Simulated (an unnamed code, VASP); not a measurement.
# Ge (Germanium) in two plane-wave programs, part 4 of 4

Wanted: the spread between two codes on one cell, functional and k mesh. Of the first pair: The structure shown is the start of the unnamed-code relaxation below; VASP solves that cell, so the two are compared at the walk's first step.

VASP 6.6.1 and the unnamed code.

So far. Step 3 (VASP: single point, r2SCAN, start cell, pair 1): The run ends at a pressure of 2.18 GPa, with forces up to 0.11 eV/Å.

### Step 6. VASP: single point, r2SCAN, cell relaxed in part, pair 2

Level of this step: r2SCAN; plane waves and PAW (Ge_d) (VASP).

The same cell, functional, mesh and smearing now go to VASP, with its own data sets.

INCAR reads:

```
SYSTEM = Ge
PREC = Accurate
ENCUT = 550
EDIFF = 1E-06
NELM = 120
ISMEAR = 0
SIGMA = 0.02
LREAL = .FALSE.
ALGO = Normal
METAGGA = R2SCAN
LASPH = .TRUE.
NBANDS = 20
LORBIT = 11
LWAVE = .FALSE.
LCHARG = .FALSE.
ISIF = 2
ISYM = 2
GGA_COMPAT = .FALSE.
EFERMI = MIDGAP
LMIXTAU = .TRUE.
KPAR = 2
```

POSCAR reads:

```
Ge
1.0
   -0.0581681377      2.7816120524      2.8750903024
    2.7816120524     -0.0581681377      2.8750903024
    2.7234439148      2.7234439148      0.0000000000
Ge
2
Direct
    0.4973981778      0.4973981778      0.5025791950
    0.7526018222      0.7526018222      0.7473755506
```

KPOINTS reads:

```
Points of the shifted mesh
1728
Reciprocal
 0.0416666667  0.0416666667  0.0416666667 1
 0.0416666667  0.0416666667  0.1250000000 1
 0.0416666667  0.0416666667  0.2083333333 1
 0.0416666667  0.0416666667  0.2916666667 1
 0.0416666667  0.0416666667  0.3750000000 1
 0.0416666667  0.0416666667  0.4583333333 1
 0.0416666667  0.0416666667  0.5416666667 1
 0.0416666667  0.0416666667  0.6250000000 1
 0.0416666667  0.0416666667  0.7083333333 1
 0.0416666667  0.0416666667  0.7916666667 1
 0.0416666667  0.0416666667  0.8750000000 1
 0.0416666667  0.0416666667  0.9583333333 1
 0.0416666667  0.1250000000  0.0416666667 1
 0.0416666667  0.1250000000  0.1250000000 1
 0.0416666667  0.1250000000  0.2083333333 1
 0.0416666667  0.1250000000  0.2916666667 1
 0.0416666667  0.1250000000  0.3750000000 1
 0.0416666667  0.1250000000  0.4583333333 1
 0.0416666667  0.1250000000  0.5416666667 1
 0.0416666667  0.1250000000  0.6250000000 1
 0.0416666667  0.1250000000  0.7083333333 1
 0.0416666667  0.1250000000  0.7916666667 1
 0.0416666667  0.1250000000  0.8750000000 1
 0.0416666667  0.1250000000  0.9583333333 1
 0.0416666667  0.2083333333  0.0416666667 1
 0.0416666667  0.2083333333  0.1250000000 1
 0.0416666667  0.2083333333  0.2083333333 1
 0.0416666667  0.2083333333  0.2916666667 1
 0.0416666667  0.2083333333  0.3750000000 1
 0.0416666667  0.2083333333  0.4583333333 1
 0.0416666667  0.2083333333  0.5416666667 1
 0.0416666667  0.2083333333  0.6250000000 1
 0.0416666667  0.2083333333  0.7083333333 1
 0.0416666667  0.2083333333  0.7916666667 1
 0.0416666667  0.2083333333  0.8750000000 1
 0.0416666667  0.2083333333  0.9583333333 1
 0.0416666667  0.2916666667  0.0416666667 1
 0.0416666667  0.2916666667  0.1250000000 1
 0.0416666667  0.2916666667  0.2083333333 1
 0.0416666667  0.2916666667  0.2916666667 1
 0.0416666667  0.2916666667  0.3750000000 1
 0.0416666667  0.2916666667  0.4583333333 1
 0.0416666667  0.2916666667  0.5416666667 1
 0.0416666667  0.2916666667  0.6250000000 1
 0.0416666667  0.2916666667  0.7083333333 1
 0.0416666667  0.2916666667  0.7916666667 1
 0.0416666667  0.2916666667  0.8750000000 1
 0.0416666667  0.2916666667  0.9583333333 1
 0.0416666667  0.3750000000  0.0416666667 1
 0.0416666667  0.3750000000  0.1250000000 1
 0.0416666667  0.3750000000  0.2083333333 1
 0.0416666667  0.3750000000  0.2916666667 1
 0.0416666667  0.3750000000  0.3750000000 1
 0.0416666667  0.3750000000  0.4583333333 1
 0.0416666667  0.3750000000  0.5416666667 1
 0.0416666667  0.3750000000  0.6250000000 1
 0.0416666667  0.3750000000  0.7083333333 1
 0.0416666667  0.3750000000  0.7916666667 1
 0.0416666667  0.3750000000  0.8750000000 1
 0.0416666667  0.3750000000  0.9583333333 1
 0.0416666667  0.4583333333  0.0416666667 1
 0.0416666667  0.4583333333  0.1250000000 1
 0.0416666667  0.4583333333  0.2083333333 1
 0.0416666667  0.4583333333  0.2916666667 1
 0.0416666667  0.4583333333  0.3750000000 1
 0.0416666667  0.4583333333  0.4583333333 1
 0.0416666667  0.4583333333  0.5416666667 1
 0.0416666667  0.4583333333  0.6250000000 1
 0.0416666667  0.4583333333  0.7083333333 1
 0.0416666667  0.4583333333  0.7916666667 1
 0.0416666667  0.4583333333  0.8750000000 1
 0.0416666667  0.4583333333  0.9583333333 1
 0.0416666667  0.5416666667  0.0416666667 1
 0.0416666667  0.5416666667  0.1250000000 1
 0.0416666667  0.5416666667  0.2083333333 1
 0.0416666667  0.5416666667  0.2916666667 1
 0.0416666667  0.5416666667  0.3750000000 1
 0.0416666667  0.5416666667  0.4583333333 1
 0.0416666667  0.5416666667  0.5416666667 1
 0.0416666667  0.5416666667  0.6250000000 1
 0.0416666667  0.5416666667  0.7083333333 1
 0.0416666667  0.5416666667  0.7916666667 1
 0.0416666667  0.5416666667  0.8750000000 1
 0.0416666667  0.5416666667  0.9583333333 1
 0.0416666667  0.6250000000  0.0416666667 1
 0.0416666667  0.6250000000  0.1250000000 1
 0.0416666667  0.6250000000  0.2083333333 1
 0.0416666667  0.6250000000  0.2916666667 1
 0.0416666667  0.6250000000  0.3750000000 1
 0.0416666667  0.6250000000  0.4583333333 1
 0.0416666667  0.6250000000  0.5416666667 1
 0.0416666667  0.6250000000  0.6250000000 1
 0.0416666667  0.6250000000  0.7083333333 1
 0.0416666667  0.6250000000  0.7916666667 1
 0.0416666667  0.6250000000  0.8750000000 1
 0.0416666667  0.6250000000  0.9583333333 1
 0.0416666667  0.7083333333  0.0416666667 1
 0.0416666667  0.7083333333  0.1250000000 1
 0.0416666667  0.7083333333  0.2083333333 1
 0.0416666667  0.7083333333  0.2916666667 1
 0.0416666667  0.7083333333  0.3750000000 1
 0.0416666667  0.7083333333  0.4583333333 1
 0.0416666667  0.7083333333  0.5416666667 1
 0.0416666667  0.7083333333  0.6250000000 1
 0.0416666667  0.7083333333  0.7083333333 1
 0.0416666667  0.7083333333  0.7916666667 1
 0.0416666667  0.7083333333  0.8750000000 1
 0.0416666667  0.7083333333  0.9583333333 1
 0.0416666667  0.7916666667  0.0416666667 1
 0.0416666667  0.7916666667  0.1250000000 1
 0.0416666667  0.7916666667  0.2083333333 1
 0.0416666667  0.7916666667  0.2916666667 1
[... 1390 lines left out ...]
 0.8750000000  0.4583333333  0.1250000000 1
 0.8750000000  0.4583333333  0.2083333333 1
 0.8750000000  0.4583333333  0.2916666667 1
 0.8750000000  0.4583333333  0.3750000000 1
 0.8750000000  0.4583333333  0.4583333333 1
 0.8750000000  0.4583333333  0.5416666667 1
 0.8750000000  0.4583333333  0.6250000000 1
 0.8750000000  0.4583333333  0.7083333333 1
 0.8750000000  0.4583333333  0.7916666667 1
 0.8750000000  0.4583333333  0.8750000000 1
 0.8750000000  0.4583333333  0.9583333333 1
 0.8750000000  0.5416666667  0.0416666667 1
 0.8750000000  0.5416666667  0.1250000000 1
 0.8750000000  0.5416666667  0.2083333333 1
 0.8750000000  0.5416666667  0.2916666667 1
 0.8750000000  0.5416666667  0.3750000000 1
 0.8750000000  0.5416666667  0.4583333333 1
 0.8750000000  0.5416666667  0.5416666667 1
 0.8750000000  0.5416666667  0.6250000000 1
 0.8750000000  0.5416666667  0.7083333333 1
 0.8750000000  0.5416666667  0.7916666667 1
 0.8750000000  0.5416666667  0.8750000000 1
 0.8750000000  0.5416666667  0.9583333333 1
 0.8750000000  0.6250000000  0.0416666667 1
 0.8750000000  0.6250000000  0.1250000000 1
 0.8750000000  0.6250000000  0.2083333333 1
 0.8750000000  0.6250000000  0.2916666667 1
 0.8750000000  0.6250000000  0.3750000000 1
 0.8750000000  0.6250000000  0.4583333333 1
 0.8750000000  0.6250000000  0.5416666667 1
 0.8750000000  0.6250000000  0.6250000000 1
 0.8750000000  0.6250000000  0.7083333333 1
 0.8750000000  0.6250000000  0.7916666667 1
 0.8750000000  0.6250000000  0.8750000000 1
 0.8750000000  0.6250000000  0.9583333333 1
 0.8750000000  0.7083333333  0.0416666667 1
 0.8750000000  0.7083333333  0.1250000000 1
 0.8750000000  0.7083333333  0.2083333333 1
 0.8750000000  0.7083333333  0.2916666667 1
 0.8750000000  0.7083333333  0.3750000000 1
 0.8750000000  0.7083333333  0.4583333333 1
 0.8750000000  0.7083333333  0.5416666667 1
 0.8750000000  0.7083333333  0.6250000000 1
 0.8750000000  0.7083333333  0.7083333333 1
 0.8750000000  0.7083333333  0.7916666667 1
 0.8750000000  0.7083333333  0.8750000000 1
 0.8750000000  0.7083333333  0.9583333333 1
 0.8750000000  0.7916666667  0.0416666667 1
 0.8750000000  0.7916666667  0.1250000000 1
 0.8750000000  0.7916666667  0.2083333333 1
 0.8750000000  0.7916666667  0.2916666667 1
 0.8750000000  0.7916666667  0.3750000000 1
 0.8750000000  0.7916666667  0.4583333333 1
 0.8750000000  0.7916666667  0.5416666667 1
 0.8750000000  0.7916666667  0.6250000000 1
 0.8750000000  0.7916666667  0.7083333333 1
 0.8750000000  0.7916666667  0.7916666667 1
 0.8750000000  0.7916666667  0.8750000000 1
 0.8750000000  0.7916666667  0.9583333333 1
 0.8750000000  0.8750000000  0.0416666667 1
 0.8750000000  0.8750000000  0.1250000000 1
 0.8750000000  0.8750000000  0.2083333333 1
 0.8750000000  0.8750000000  0.2916666667 1
 0.8750000000  0.8750000000  0.3750000000 1
 0.8750000000  0.8750000000  0.4583333333 1
 0.8750000000  0.8750000000  0.5416666667 1
 0.8750000000  0.8750000000  0.6250000000 1
 0.8750000000  0.8750000000  0.7083333333 1
 0.8750000000  0.8750000000  0.7916666667 1
 0.8750000000  0.8750000000  0.8750000000 1
 0.8750000000  0.8750000000  0.9583333333 1
 0.8750000000  0.9583333333  0.0416666667 1
 0.8750000000  0.9583333333  0.1250000000 1
 0.8750000000  0.9583333333  0.2083333333 1
 0.8750000000  0.9583333333  0.2916666667 1
 0.8750000000  0.9583333333  0.3750000000 1
 0.8750000000  0.9583333333  0.4583333333 1
 0.8750000000  0.9583333333  0.5416666667 1
 0.8750000000  0.9583333333  0.6250000000 1
 0.8750000000  0.9583333333  0.7083333333 1
 0.8750000000  0.9583333333  0.7916666667 1
 0.8750000000  0.9583333333  0.8750000000 1
 0.8750000000  0.9583333333  0.9583333333 1
 0.9583333333  0.0416666667  0.0416666667 1
 0.9583333333  0.0416666667  0.1250000000 1
 0.9583333333  0.0416666667  0.2083333333 1
 0.9583333333  0.0416666667  0.2916666667 1
 0.9583333333  0.0416666667  0.3750000000 1
 0.9583333333  0.0416666667  0.4583333333 1
 0.9583333333  0.0416666667  0.5416666667 1
 0.9583333333  0.0416666667  0.6250000000 1
 0.9583333333  0.0416666667  0.7083333333 1
 0.9583333333  0.0416666667  0.7916666667 1
 0.9583333333  0.0416666667  0.8750000000 1
 0.9583333333  0.0416666667  0.9583333333 1
 0.9583333333  0.1250000000  0.0416666667 1
 0.9583333333  0.1250000000  0.1250000000 1
 0.9583333333  0.1250000000  0.2083333333 1
 0.9583333333  0.1250000000  0.2916666667 1
 0.9583333333  0.1250000000  0.3750000000 1
 0.9583333333  0.1250000000  0.4583333333 1
 0.9583333333  0.1250000000  0.5416666667 1
 0.9583333333  0.1250000000  0.6250000000 1
 0.9583333333  0.1250000000  0.7083333333 1
 0.9583333333  0.1250000000  0.7916666667 1
 0.9583333333  0.1250000000  0.8750000000 1
 0.9583333333  0.1250000000  0.9583333333 1
 0.9583333333  0.2083333333  0.0416666667 1
 0.9583333333  0.2083333333  0.1250000000 1
 0.9583333333  0.2083333333  0.2083333333 1
 0.9583333333  0.2083333333  0.2916666667 1
 0.9583333333  0.2083333333  0.3750000000 1
 0.9583333333  0.2083333333  0.4583333333 1
 0.9583333333  0.2083333333  0.5416666667 1
 0.9583333333  0.2083333333  0.6250000000 1
 0.9583333333  0.2083333333  0.7083333333 1
 0.9583333333  0.2083333333  0.7916666667 1
 0.9583333333  0.2083333333  0.8750000000 1
 0.9583333333  0.2083333333  0.9583333333 1
 0.9583333333  0.2916666667  0.0416666667 1
 0.9583333333  0.2916666667  0.1250000000 1
 0.9583333333  0.2916666667  0.2083333333 1
 0.9583333333  0.2916666667  0.2916666667 1
 0.9583333333  0.2916666667  0.3750000000 1
 0.9583333333  0.2916666667  0.4583333333 1
 0.9583333333  0.2916666667  0.5416666667 1
 0.9583333333  0.2916666667  0.6250000000 1
 0.9583333333  0.2916666667  0.7083333333 1
 0.9583333333  0.2916666667  0.7916666667 1
 0.9583333333  0.2916666667  0.8750000000 1
 0.9583333333  0.2916666667  0.9583333333 1
 0.9583333333  0.3750000000  0.0416666667 1
 0.9583333333  0.3750000000  0.1250000000 1
 0.9583333333  0.3750000000  0.2083333333 1
 0.9583333333  0.3750000000  0.2916666667 1
 0.9583333333  0.3750000000  0.3750000000 1
 0.9583333333  0.3750000000  0.4583333333 1
 0.9583333333  0.3750000000  0.5416666667 1
 0.9583333333  0.3750000000  0.6250000000 1
 0.9583333333  0.3750000000  0.7083333333 1
 0.9583333333  0.3750000000  0.7916666667 1
 0.9583333333  0.3750000000  0.8750000000 1
 0.9583333333  0.3750000000  0.9583333333 1
 0.9583333333  0.4583333333  0.0416666667 1
 0.9583333333  0.4583333333  0.1250000000 1
 0.9583333333  0.4583333333  0.2083333333 1
 0.9583333333  0.4583333333  0.2916666667 1
 0.9583333333  0.4583333333  0.3750000000 1
 0.9583333333  0.4583333333  0.4583333333 1
 0.9583333333  0.4583333333  0.5416666667 1
 0.9583333333  0.4583333333  0.6250000000 1
 0.9583333333  0.4583333333  0.7083333333 1
 0.9583333333  0.4583333333  0.7916666667 1
 0.9583333333  0.4583333333  0.8750000000 1
 0.9583333333  0.4583333333  0.9583333333 1
 0.9583333333  0.5416666667  0.0416666667 1
 0.9583333333  0.5416666667  0.1250000000 1
 0.9583333333  0.5416666667  0.2083333333 1
 0.9583333333  0.5416666667  0.2916666667 1
 0.9583333333  0.5416666667  0.3750000000 1
 0.9583333333  0.5416666667  0.4583333333 1
 0.9583333333  0.5416666667  0.5416666667 1
 0.9583333333  0.5416666667  0.6250000000 1
 0.9583333333  0.5416666667  0.7083333333 1
 0.9583333333  0.5416666667  0.7916666667 1
 0.9583333333  0.5416666667  0.8750000000 1
 0.9583333333  0.5416666667  0.9583333333 1
 0.9583333333  0.6250000000  0.0416666667 1
 0.9583333333  0.6250000000  0.1250000000 1
 0.9583333333  0.6250000000  0.2083333333 1
 0.9583333333  0.6250000000  0.2916666667 1
 0.9583333333  0.6250000000  0.3750000000 1
 0.9583333333  0.6250000000  0.4583333333 1
 0.9583333333  0.6250000000  0.5416666667 1
 0.9583333333  0.6250000000  0.6250000000 1
 0.9583333333  0.6250000000  0.7083333333 1
 0.9583333333  0.6250000000  0.7916666667 1
 0.9583333333  0.6250000000  0.8750000000 1
 0.9583333333  0.6250000000  0.9583333333 1
 0.9583333333  0.7083333333  0.0416666667 1
 0.9583333333  0.7083333333  0.1250000000 1
 0.9583333333  0.7083333333  0.2083333333 1
 0.9583333333  0.7083333333  0.2916666667 1
 0.9583333333  0.7083333333  0.3750000000 1
 0.9583333333  0.7083333333  0.4583333333 1
 0.9583333333  0.7083333333  0.5416666667 1
 0.9583333333  0.7083333333  0.6250000000 1
 0.9583333333  0.7083333333  0.7083333333 1
 0.9583333333  0.7083333333  0.7916666667 1
 0.9583333333  0.7083333333  0.8750000000 1
 0.9583333333  0.7083333333  0.9583333333 1
 0.9583333333  0.7916666667  0.0416666667 1
 0.9583333333  0.7916666667  0.1250000000 1
 0.9583333333  0.7916666667  0.2083333333 1
 0.9583333333  0.7916666667  0.2916666667 1
 0.9583333333  0.7916666667  0.3750000000 1
 0.9583333333  0.7916666667  0.4583333333 1
 0.9583333333  0.7916666667  0.5416666667 1
 0.9583333333  0.7916666667  0.6250000000 1
 0.9583333333  0.7916666667  0.7083333333 1
 0.9583333333  0.7916666667  0.7916666667 1
 0.9583333333  0.7916666667  0.8750000000 1
 0.9583333333  0.7916666667  0.9583333333 1
 0.9583333333  0.8750000000  0.0416666667 1
 0.9583333333  0.8750000000  0.1250000000 1
 0.9583333333  0.8750000000  0.2083333333 1
 0.9583333333  0.8750000000  0.2916666667 1
 0.9583333333  0.8750000000  0.3750000000 1
 0.9583333333  0.8750000000  0.4583333333 1
 0.9583333333  0.8750000000  0.5416666667 1
 0.9583333333  0.8750000000  0.6250000000 1
 0.9583333333  0.8750000000  0.7083333333 1
 0.9583333333  0.8750000000  0.7916666667 1
 0.9583333333  0.8750000000  0.8750000000 1
 0.9583333333  0.8750000000  0.9583333333 1
 0.9583333333  0.9583333333  0.0416666667 1
 0.9583333333  0.9583333333  0.1250000000 1
 0.9583333333  0.9583333333  0.2083333333 1
 0.9583333333  0.9583333333  0.2916666667 1
 0.9583333333  0.9583333333  0.3750000000 1
 0.9583333333  0.9583333333  0.4583333333 1
 0.9583333333  0.9583333333  0.5416666667 1
 0.9583333333  0.9583333333  0.6250000000 1
 0.9583333333  0.9583333333  0.7083333333 1
 0.9583333333  0.9583333333  0.7916666667 1
 0.9583333333  0.9583333333  0.8750000000 1
 0.9583333333  0.9583333333  0.9583333333 1
```

PAW data sets: Ge_d (PBE family, release 64).

Launch:

```bash
$ mpirun -np 2 vasp_std
```

Log:

```text
[banner, memory and clock lines left out]
running    2 mpi-ranks, on    1 nodes
[...]
[... a notice as in an earlier step ...]

 LDA part: xc-table for (None), standard interpolation
 POSCAR, INCAR and KPOINTS ok, starting setup
[...]
entering main loop
       N       E                     dE             d eps       ncg     rms          rms(c)
DAV:   1     0.171780175728E+03    0.17178E+03   -0.15785E+04 74268   0.409E+03
DAV:   2    -0.329136030329E+01   -0.17507E+03   -0.17034E+03 69260   0.626E+02
DAV:   3    -0.295218384786E+02   -0.26230E+02   -0.26022E+02 77656   0.152E+02
DAV:   4    -0.303869014706E+02   -0.86506E+00   -0.86441E+00 78420   0.323E+01
[...]
DAV:  16    -0.277108597488E+02   -0.11617E-04   -0.42403E-06 56316   0.209E-02    0.934E-04
DAV:  17    -0.277108611917E+02   -0.14429E-05   -0.53622E-07 58308   0.856E-03    0.606E-04
DAV:  18    -0.277108610464E+02    0.14536E-06   -0.26276E-08 38668   0.214E-03
   1 F= -.27710861E+02 E0= -.27710861E+02  d E =-.116351E-25
```

OUTCAR, selected parts (step 6):

```text
  Total        0.8996297      0.8996297      0.0592910      0.8464675     -0.0000000     -0.0000000
  in kB       32.4107994     32.4107994      2.1360670     30.4955322     -0.0000000     -0.0000000
  external PRESSURE =      22.3192219 kB  Pullay stress =       0.0000000 kB

 POSITION                                       TOTAL-FORCE (eV/Angst)
 -----------------------------------------------------------------------------------
      2.72338      2.72338      2.86013         0.000000      0.000000     -0.006477
      4.08510      4.08510      4.32760        -0.000000     -0.000000      0.006477
 -----------------------------------------------------------------------------------
    total drift:                               -0.000004     -0.000004      0.000002

  FREE ENERGIE OF THE ION-ELECTRON SYSTEM (eV)
  ---------------------------------------------------
  free  energy   TOTEN  =       -27.7108610464 eV

  energy  without entropy=      -27.7108610464  energy(sigma->0) =      -27.71086105

[... 1 part as in an earlier step ...]

[... 2 further parts left out ...]
[key lines of the parts left out:]
E-fermi :   5.1221
```

The run ends at a pressure of 2.23 GPa, with forces up to 0.0065 eV/Å.

### Step 7. Differences

What differs besides the data sets and the points named for the pairs above, as far as they apply: the cutoff is 500 eV in the unnamed code and 550 eV in VASP; the unnamed code's pressure holds a Pulay correction, VASP's none. Total energies have different zeros and are not compared.

Compared:

```tsv
quantity	unnamed code	VASP	difference
pressure (GPa)	2.05	2.23	-0.18
gap on the k mesh (eV)	0.302	0.282	+0.020
```

The largest component of a force difference here is 6 meV/Å. A gap on the mesh is an upper bound, since the band edges may lie between its points.

### Step 8. Outcome

- r.m.s. force difference (single point, r2SCAN, start cell, pair 1): 5.6 meV/Å
- difference in gap on the k mesh (single point, r2SCAN, cell relaxed in part, pair 2): 0.020 eV

The r.m.s. force difference is 5.6 meV/Å (single point, r2SCAN, start cell, pair 1), within the 12 meV/Å picked in this series as the mark of a large difference. How closely two codes agree says nothing of how well the functional describes the real material.

[Lines on the potential files, build, host, timing and source positions are cut from VASP's logs without a mark.]

[Logs are printed without paths, hosts, clocks, repeated set-up lines and the standing remarks that a program may print on its own settings, such as how far it seeks lower states.]

[Hosts, paths, dates, database ids (printed as entryN), source tags and the programs' standing remarks are cut or masked in the printed files.]

[VASP runs that did not converge can be left out without a line of their own.]
